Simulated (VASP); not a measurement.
# AlRh (Pm-3m) in VASP: notebook

The runs below take AlRh through single point, with PBEsol.

All numbers are computed with VASP 6.6.1; they aren't measurements. Logs are shortened: lines on timing, memory, paths and dates and some standing lists are left out, and cuts for length are marked.

## 1. The structure

Symmetry: Pm-3m, No. 221, cubic system. Conventional cell: a = 2.952 Å, b = 2.952 Å, c = 2.952 Å, α = 90.00°, β = 90.00°, γ = 90.00°. Al (site symmetry m-3m) is surrounded by 8 Rh at 2.56 Å. Around Rh (site symmetry m-3m) lie 8 Al at 2.56 Å.

The cell comes from a database or a generator and needn't be the stable form of this composition.

## 2. Single point, PBEsol

Contents of INCAR:

```
SYSTEM = AlRh
  PREC = Accurate
  ENCUT = 520
  EDIFF = 1E-6
  ISMEAR = -1
  SIGMA = 0.05
  LREAL = .FALSE.
  LASPH = .TRUE.
  NELM = 60
  ALGO = Normal
  ISIF = 2
  LWAVE = .FALSE.
  LCHARG = .TRUE.
  GGA = PS
  LELF = .TRUE.
  LVHAR = .TRUE.
  NBANDS = 16
```

Contents of KPOINTS:

```
Automatic mesh
0
G
  10 10 10
  0 0 0
```

Contents of POSCAR:

```
AlRh
1.0
    2.9522993213      0.0000000000      0.0000000000
    0.0000000000      2.9522993213      0.0000000000
    0.0000000000      0.0000000000      2.9522993213
Al Rh
1 1
Direct
    0.0000000000      0.0000000000      0.0000000000
    0.5000000000      0.5000000000      0.5000000000
```

Potentials or basis: VASP PAW PBE potentials, release 64 (Al, Rh_pv).

Run with:

```console
$ cat potpaw_PBE.64/Al/POTCAR potpaw_PBE.64/Rh_pv/POTCAR > POTCAR
$ mpirun -np 1 vasp_std > vasp.out
```

OUTCAR:

```text
SYSTEM = AlRh
   PREC = Accurate
   ENCUT = 520
   EDIFF = 1E-6
   ISMEAR = -1
   LREAL = .FALSE.
   LASPH = .TRUE.
   NELM = 60
   ISIF = 2
   GGA = PS

 ion  position               nearest neighbor table
   1  0.000  0.000  0.000-   2 2.56   2 2.56   2 2.56   2 2.56   2 2.56   2 2.56   2 2.56   2 2.56

   2  0.500  0.500  0.500-   1 2.56   1 2.56   1 2.56   1 2.56   1 2.56   1 2.56   1 2.56   1 2.56

  LATTYP: Found a simple cubic cell.
 ALAT       =     2.9522993213

  Lattice vectors:

 A1 = (   2.9522993213,   0.0000000000,   0.0000000000)
 A2 = (   0.0000000000,   2.9522993213,   0.0000000000)
 A3 = (   0.0000000000,   0.0000000000,   2.9522993213)

Analysis of symmetry for initial positions (statically):
=====================================================================
 Subroutine PRICEL returns:
 Original cell was already a primitive cell.

 Routine SETGRP: Setting up the symmetry group for a
 simple cubic supercell.

 Subroutine GETGRP returns: Found 48 space group operations
 (whereof 48 operations were pure point group operations)
 out of a pool of 48 trial point group operations.

The static configuration has the point symmetry O_h .

Analysis of symmetry for dynamics (positions and initial velocities):
=====================================================================
 Subroutine PRICEL returns:
 Original cell was already a primitive cell.

 Routine SETGRP: Setting up the symmetry group for a
 simple cubic supercell.

 Subroutine GETGRP returns: Found 48 space group operations
 (whereof 48 operations were pure point group operations)
 out of a pool of 48 trial point group operations.

The dynamic configuration has the point symmetry O_h .

 Subroutine INISYM returns: Found 48 space group operations
 (whereof 48 operations are pure point group operations),
 and found     1 'primitive' translations

----------------------------------------------------------------------------------------

                                     Primitive cell

  volume of cell :      25.7325

  direct lattice vectors                    reciprocal lattice vectors
     2.952299321  0.000000000  0.000000000     0.338719043  0.000000000  0.000000000
     0.000000000  2.952299321  0.000000000     0.000000000  0.338719043  0.000000000
     0.000000000  0.000000000  2.952299321     0.000000000  0.000000000  0.338719043

  length of vectors
     2.952299321  2.952299321  2.952299321     0.338719043  0.338719043  0.338719043

  position of ions in fractional coordinates (direct lattice)
     0.000000000  0.000000000  0.000000000
     0.500000000  0.500000000  0.500000000

  ion indices of the primitive-cell ions
   primitive index   ion index
                 1           1
                 2           2

----------------------------------------------------------------------------------------

 KPOINTS: Automatic mesh

Automatic generation of k-mesh.
 Grid dimensions read from file:
 generate k-points for:   10   10   10

 Generating k-lattice:

  Cartesian coordinates                     Fractional coordinates (reciprocal lattice)
     0.033871904  0.000000000  0.000000000     0.100000000  0.000000000  0.000000000
     0.000000000  0.033871904  0.000000000     0.000000000  0.100000000  0.000000000
     0.000000000  0.000000000  0.033871904     0.000000000  0.000000000  0.100000000

  Length of vectors
     0.033871904  0.033871904  0.033871904

  Shift w.r.t. Gamma in fractional coordinates (k-lattice)
     0.000000000  0.000000000  0.000000000

 Subroutine IBZKPT returns following result:
 ===========================================

 Found     56 irreducible k-points:

 Following reciprocal coordinates:
            Coordinates               Weight
  0.000000  0.000000  0.000000      1.000000
  0.100000  0.000000  0.000000      6.000000
  0.200000  0.000000  0.000000      6.000000
  0.300000  0.000000  0.000000      6.000000
  0.400000  0.000000  0.000000      6.000000
  0.500000  0.000000  0.000000      3.000000
[... 16 lines left out ...]
  0.200000  0.100000  0.100000     24.000000
  0.300000  0.100000  0.100000     24.000000
 [... further k-points ...]
   k-points           NKPTS =     56   k-points in BZ     NKDIM =     56   number of bands    NBANDS=     16
   number of dos      NEDOS =    301   number of ions     NIONS =      2
   total plane-waves  NPLWV =  13824
   dimension x,y,z NGX =    24 NGY =   24 NGZ =   24
   dimension x,y,z NGXF=    48 NGYF=   48 NGZF=   48
   ions per type =               1   1
   NGX,Y,Z   is equivalent  to a cutoff of  13.51, 13.51, 13.51 a.u.
   NGXF,Y,Z  is equivalent  to a cutoff of  27.03, 27.03, 27.03 a.u.
 SYSTEM =  AlRh
   PREC   = accura    normal or accurate (medium, high low for compatibility)
   ISTART =      0    job   : 0-new  1-cont  2-samecut
   ICHARG =      2    charge: 1-file 2-atom 10-const
   ISPIN  =      1    spin polarized calculation?
   LNONCOLLINEAR =      F non collinear calculations
   LSORBIT =      F    spin-orbit coupling
   LASPH  =      T    aspherical Exc in radial PAW
   ENCUT  =  520.0 eV  38.22 Ry    6.18 a.u.   5.49  5.49  5.49*2*pi/ulx,y,z
   NELM   =     60;   NELMIN=  2; NELMDL= -5     # of ELM steps
   EDIFF  = 0.1E-05   stopping-criterion for ELM
   LREAL  =      F    real-space projection
   EDIFFG = 0.1E-04   stopping-criterion for IOM
   NSW    =      0    number of steps for IOM
   IBRION =     -1    ionic relax: 0-MD 1-quasi-New 2-CG
   NFREE  =      0    steps in history (QN), initial steepest desc. (CG)
   ISIF   =      2    stress and relaxation
   ISYM   =      2    0-nonsym 1-usesym 2-fastsym
   POTIM  = 0.5000    time-step for ionic-motion
   TEBEG  =    0.0;   TEEND  =   0.0 temperature during run
   PSTRESS=    0.0 pullay stress
   NELECT =      18.0000    total number of electrons
   NUPDOWN=      -1.0000    fix difference up-down
   EMIN   =  10.00;   EMAX   =-10.00  energy-range for DOS
   EFERMI =   0.00;   METHOD = LEGACY
   ISMEAR =    -1;   SIGMA  =   0.05  broadening in eV -4-tet -1-fermi 0-gaus
   EFERMI_NEDOS =   21; number of points for ismear=-14 and -15
   IALGO  =     38    algorithm
   IMIX   =      4    mixing-type and parameters
     AMIX     =   0.40;   BMIX     =  1.00
     AMIX_MAG =   1.60;   BMIX_MAG =  1.00
  volume/ion in A,a.u.               =      12.87        86.83
  Fermi-wavevector in a.u.,A,eV,Ry     =   1.453244  2.746233 28.734400  2.111919
  Thomas-Fermi vector in A             =   2.570533
   LORBIT       =      0    0 simple, 1 ext, 2 COOP (PROOUT), +10 PAW based schemes
   GGA     = PS    functional components
   LHFCALC =     F    Hartree Fock is set to
   AEXX    =    0.0000 exact exchange contribution
   IVDW    =     0    specifies the selected vdW correction
   LEPSILON=     F    determine dielectric tensor
   LRPA    =     F    only Hartree local field effects (RPA)
 non-spin polarized calculation
  energy-cutoff  :      520.00
  volume of cell :       25.73
 maximum number of plane-waves:       739
 NGX is ok and might be reduce to    24
   NGX = 11   NGY = 11   NGZ = 11

 number of electron      18.0000003 magnetization

 Free energy of the ion-electron system (eV)
  ---------------------------------------------------
  ext. energy  EPLUGINS =         0.00000000
  ---------------------------------------------------
  free energy    TOTEN  =       -14.40548136 eV

  energy without entropy =      -14.40196491  energy(sigma->0) =      -14.40372314

 E-fermi :  11.9864     XC(G=0): -12.9011

 val. band max:       11.9152274261   @ k =   0.5000   0.3000   0.3000
 cond. band min:      12.0312795992   @ k =   0.4000   0.4000   0.0000
 fundamental gap:      0.1160521731
 Fermi energy:        11.9864175878

 k-point     1 :       0.0000    0.0000    0.0000
  band No.  band energies     occupation
      1     -34.8016      2.00000
      2     -34.8016      2.00000
      3     -34.8016      2.00000
      4       0.8953      2.00000
      5       6.7763      2.00000
      6       6.7763      2.00000
[... 8 lines left out ...]
     15      26.2405      0.00000
     16      31.3518      0.00000

 k-point     2 :       0.1000    0.0000    0.0000
  band No.  band energies     occupation
      1     -34.8175      2.00000
      2     -34.8003      2.00000
      3     -34.8003      2.00000
      4       1.0890      2.00000
      5       6.8378      2.00000
      6       6.8443      2.00000
[... 8 lines left out ...]
     15      26.8666      0.00000
     16      30.3734      0.00000

 k-point     3 :       0.2000    0.0000    0.0000
  band No.  band energies     occupation
      1     -34.8589      2.00000
      2     -34.7968      2.00000
      3     -34.7968      2.00000
      4       1.6538      2.00000
      5       6.9553      2.00000
      6       7.0053      2.00000
[... 8 lines left out ...]
     15      28.5451      0.00000
     16      28.5478      0.00000

 k-point     4 :       0.3000    0.0000    0.0000
  band No.  band energies     occupation
      1     -34.9098      2.00000
      2     -34.7925      2.00000
      3     -34.7925      2.00000
      4       2.5414      2.00000
      5       6.8188      2.00000
      6       7.2270      2.00000
[... 8 lines left out ...]
     15      26.6116      0.00000
     16      26.6116      0.00000
[... 324 lines left out ...]
 k-point    22 :       0.1000    0.1000    0.1000
  band No.  band energies     occupation
      1     -34.8159      2.00000
      2     -34.8142      2.00000
      3     -34.8142      2.00000
      4       1.4682      2.00000
      5       6.9789      2.00000
      6       6.9789      2.00000
[... 8 lines left out ...]
     15      27.8491      0.00000
     16      29.4237      0.00000

 k-point    23 :       0.2000    0.1000    0.1000
  band No.  band energies     occupation
      1     -34.8559      2.00000
      2     -34.8116      2.00000
      3     -34.8106      2.00000
      4       2.0146      2.00000
      5       7.1172      2.00000
      6       7.1407      2.00000
[... 8 lines left out ...]
     15      27.3111      0.00000
     16      28.0312      0.00000

 k-point    24 :       0.3000    0.1000    0.1000
  band No.  band energies     occupation
      1     -34.9065      2.00000
      2     -34.8071      2.00000
      3     -34.8063      2.00000
      4       2.8674      2.00000
      5       6.9488      2.00000
      6       7.3647      2.00000
[... 8 lines left out ...]
     15      25.6325      0.00000
     16      26.5668      0.00000

 [... further k-points ...]
[... 5 lines left out ...]
  --------------------------------------------------------------------------------------
  -------------------------------------------------------------------------------------
  Total        0.7236573      0.7236573      0.7236573      0.0000000      0.0000000      0.0000000
  in kB       45.0570081     45.0570081     45.0570081      0.0000000      0.0000000      0.0000000
  external PRESSURE =      45.0570081 kB  Pullay stress =       0.0000000 kB

 VOLUME and BASIS-vectors are now :
 -----------------------------------------------------------------------------
  energy-cutoff  :      520.00
  volume of cell :       25.73
      direct lattice vectors                 reciprocal lattice vectors
     2.952299321  0.000000000  0.000000000     0.338719043  0.000000000  0.000000000
     0.000000000  2.952299321  0.000000000     0.000000000  0.338719043  0.000000000
     0.000000000  0.000000000  2.952299321     0.000000000  0.000000000  0.338719043

 POSITION                                       TOTAL-FORCE (eV/Angst)
 -----------------------------------------------------------------------------------
      0.00000      0.00000      0.00000         0.000000      0.000000      0.000000
      1.47615      1.47615      1.47615         0.000000      0.000000      0.000000
 -----------------------------------------------------------------------------------
    total drift:                                0.000000     -0.000000     -0.000000

  FREE ENERGIE OF THE ION-ELECTRON SYSTEM (eV)
  ---------------------------------------------------
  free  energy   TOTEN  =       -14.4054813646 eV

  energy  without entropy=      -14.4019649094  energy(sigma->0) =      -14.40372314
```

Run time: 7.8 s. Hardware: 1 thread of Intel Xeon 6975P-C (Granite Rapids), shared host; peak memory 0.14 GiB.

Results:

| Property | Result |
| --- | --- |
| Free energy | -14.4055 eV |
| Pressure | 4.5 GPa |
| Band gap on the k mesh | none (metal or under the smearing width) |

Caveat: the PAW data sets were made with another functional, which shifts forces and pressure a little.

## 3. Single point, PBEsol

This run uses another cell than the first one, of 13.20 Å³/atom, 1.026 times its volume.

Contents of INCAR:

```
PREC = Accurate ; ENCUT = 520
EDIFF = 1E-6 ; ISMEAR = -1
SIGMA = 0.05 ; LREAL = F
LASPH = T ; NELM = 100
ALGO = Normal ; ISIF = 2
LWAVE = F ; LCHARG = T
GGA = PS ; LELF = T
LVHAR = T ; NBANDS = 16
```

Contents of KPOINTS:

```
regular mesh
0
Gamma
  10 10 10
```

Contents of POSCAR:

```
AlRh
1.0
    2.9773200000      0.0000000000      0.0000000000
    0.0000000000      2.9773200000      0.0000000000
    0.0000000000      0.0000000000      2.9773200000
Al Rh
1 1
Direct
    0.0000000000      0.0000000000      0.0000000000
    0.5000000000      0.5000000000      0.5000000000
```

Potentials or basis: VASP PAW PBE potentials, release 64 (Al, Rh_pv).

Run with:

```console
$ cat potpaw_PBE.64/Al/POTCAR potpaw_PBE.64/Rh_pv/POTCAR > POTCAR
$ mpirun -np 1 vasp_std > vasp.out
```

It took 7.4 s on 1 thread of Intel Xeon 6975P-C (Granite Rapids), shared host; peak memory 0.15 GiB.

It converged, with:

```
Free energy            : -14.4126 eV
Pressure               : -1.1 GPa
Band gap on the k mesh : none (metal or under the smearing width)
```

Levels at points of the mesh, in eV from the Fermi level:
| k point | band 7 | band 8 | band 9 | band 10 | band 11 | band 12 |
| --- | --- | --- | --- | --- | --- | --- |
| (0.00, 0.00, 0.00) | -1.73 | -1.73 | -1.73 | 5.02 | 5.02 | 5.02 |
| (0.50, 0.00, 0.00) | -3.24 | -3.24 | -1.52 | 0.27 | 6.63 | 9.92 |
| (0.50, 0.50, 0.00) | -2.88 | -2.57 | -2.57 | -0.56 | 3.43 | 4.41 |
| (0.50, 0.50, 0.50) | -0.49 | -0.49 | 1.76 | 2.80 | 2.80 | 2.80 |

Caveat: the PAW data sets were made with another functional, which shifts forces and pressure a little.

(Continued in part 2 of 2.)
